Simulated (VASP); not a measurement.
Write the native input for VASP 6.6.1 that does the following.

* Task: single point
* Functional: r2SCAN
* Potentials or basis: VASP PAW PBE potentials, release 64 (Zr_sv, Br)
* Cutoff: 550 eV
* k mesh: 7 × 7 × 7
* Occupations: fermi-dirac, width 0.1339 eV
* Spin: no spin polarisation
* Dipole correction: no
* Further INCAR settings: ALGO = Normal; EDIFF = 1e-06; NBANDS = 27

The system is ZrBr.

```xyz
4
Lattice="3.5545 0.0000 0.0000 -1.7772 3.0783 0.0000 -1.7772 1.0261 9.4942" Properties=species:S:1:pos:R:3 pbc="T T T"
Zr   -1.7772    3.0783    5.9156
Zr    1.7772    1.0261    3.5786
Br    0.0000    2.0522    1.7108
Br    0.0000    2.0522    7.7834
```

The input as run:

POSCAR

```
ZrBr
1.0
    3.5544582755     -0.0000002887     -0.0000000624
   -1.7772288878      3.0782513076     -0.0000000228
   -1.7772288878      1.0260840321      9.4941710132
Zr Br
2 2
Direct
    0.2076930439      0.7923069561      0.6230791318
    0.7923069561      0.2076930439      0.3769208682
    0.3933987182      0.6066012818      0.1801961546
    0.6066012818      0.3933987182      0.8198038454
```

INCAR.step1

```
PREC = Accurate
ENCUT = 550
ISMEAR = -1
SIGMA = 0.1339
LREAL = False
LASPH = True
NELM = 120
NBANDS = 27
GGA = PE
ALGO = Normal
EDIFF = 1E-5
LWAVE = True
LCHARG = False
GGA_COMPAT = False
```

INCAR.step2

```
PREC = Accurate
ENCUT = 550
EDIFF = 1E-6
ISMEAR = -1
SIGMA = 0.1339
LREAL = False
LASPH = True
NELM = 120
ALGO = Normal
ISIF = 2
LWAVE = False
LCHARG = True
METAGGA = R2SCAN
LMIXTAU = True
LELF = True
LVHAR = True
NBANDS = 27
ISTART = 1
GGA_COMPAT = False
```

KPOINTS

```
regular mesh
0
Gamma
  7 7 7
```

Potentials or basis: VASP PAW PBE potentials, release 64 (Zr_sv, Br).

The run is started by

```bash
$ cat potpaw_PBE.64/Zr_sv/POTCAR potpaw_PBE.64/Br/POTCAR > POTCAR
$ cp INCAR.step1 INCAR
$ mpirun -np 1 vasp_std > vasp.out
$ cp INCAR.step2 INCAR
$ mpirun -np 1 vasp_std > vasp.out
```

Results of the run:

```json
{
 "Pressure": "-0.3 GPa",
 "Largest force": "0.037 eV/Å",
 "Band gap on the k mesh": "zero (band 19 reaches 6.54 eV, above the bottom of band 20 at 6.53 eV)"
}
```

Caveat: the PAW data sets were made with another functional, which shifts forces and pressure a little.

Run time: 5.2 min on 1 thread of Intel(R) Xeon(R) Platinum 8488C (Sapphire Rapids) (shared host), peak memory 0.32 GiB.
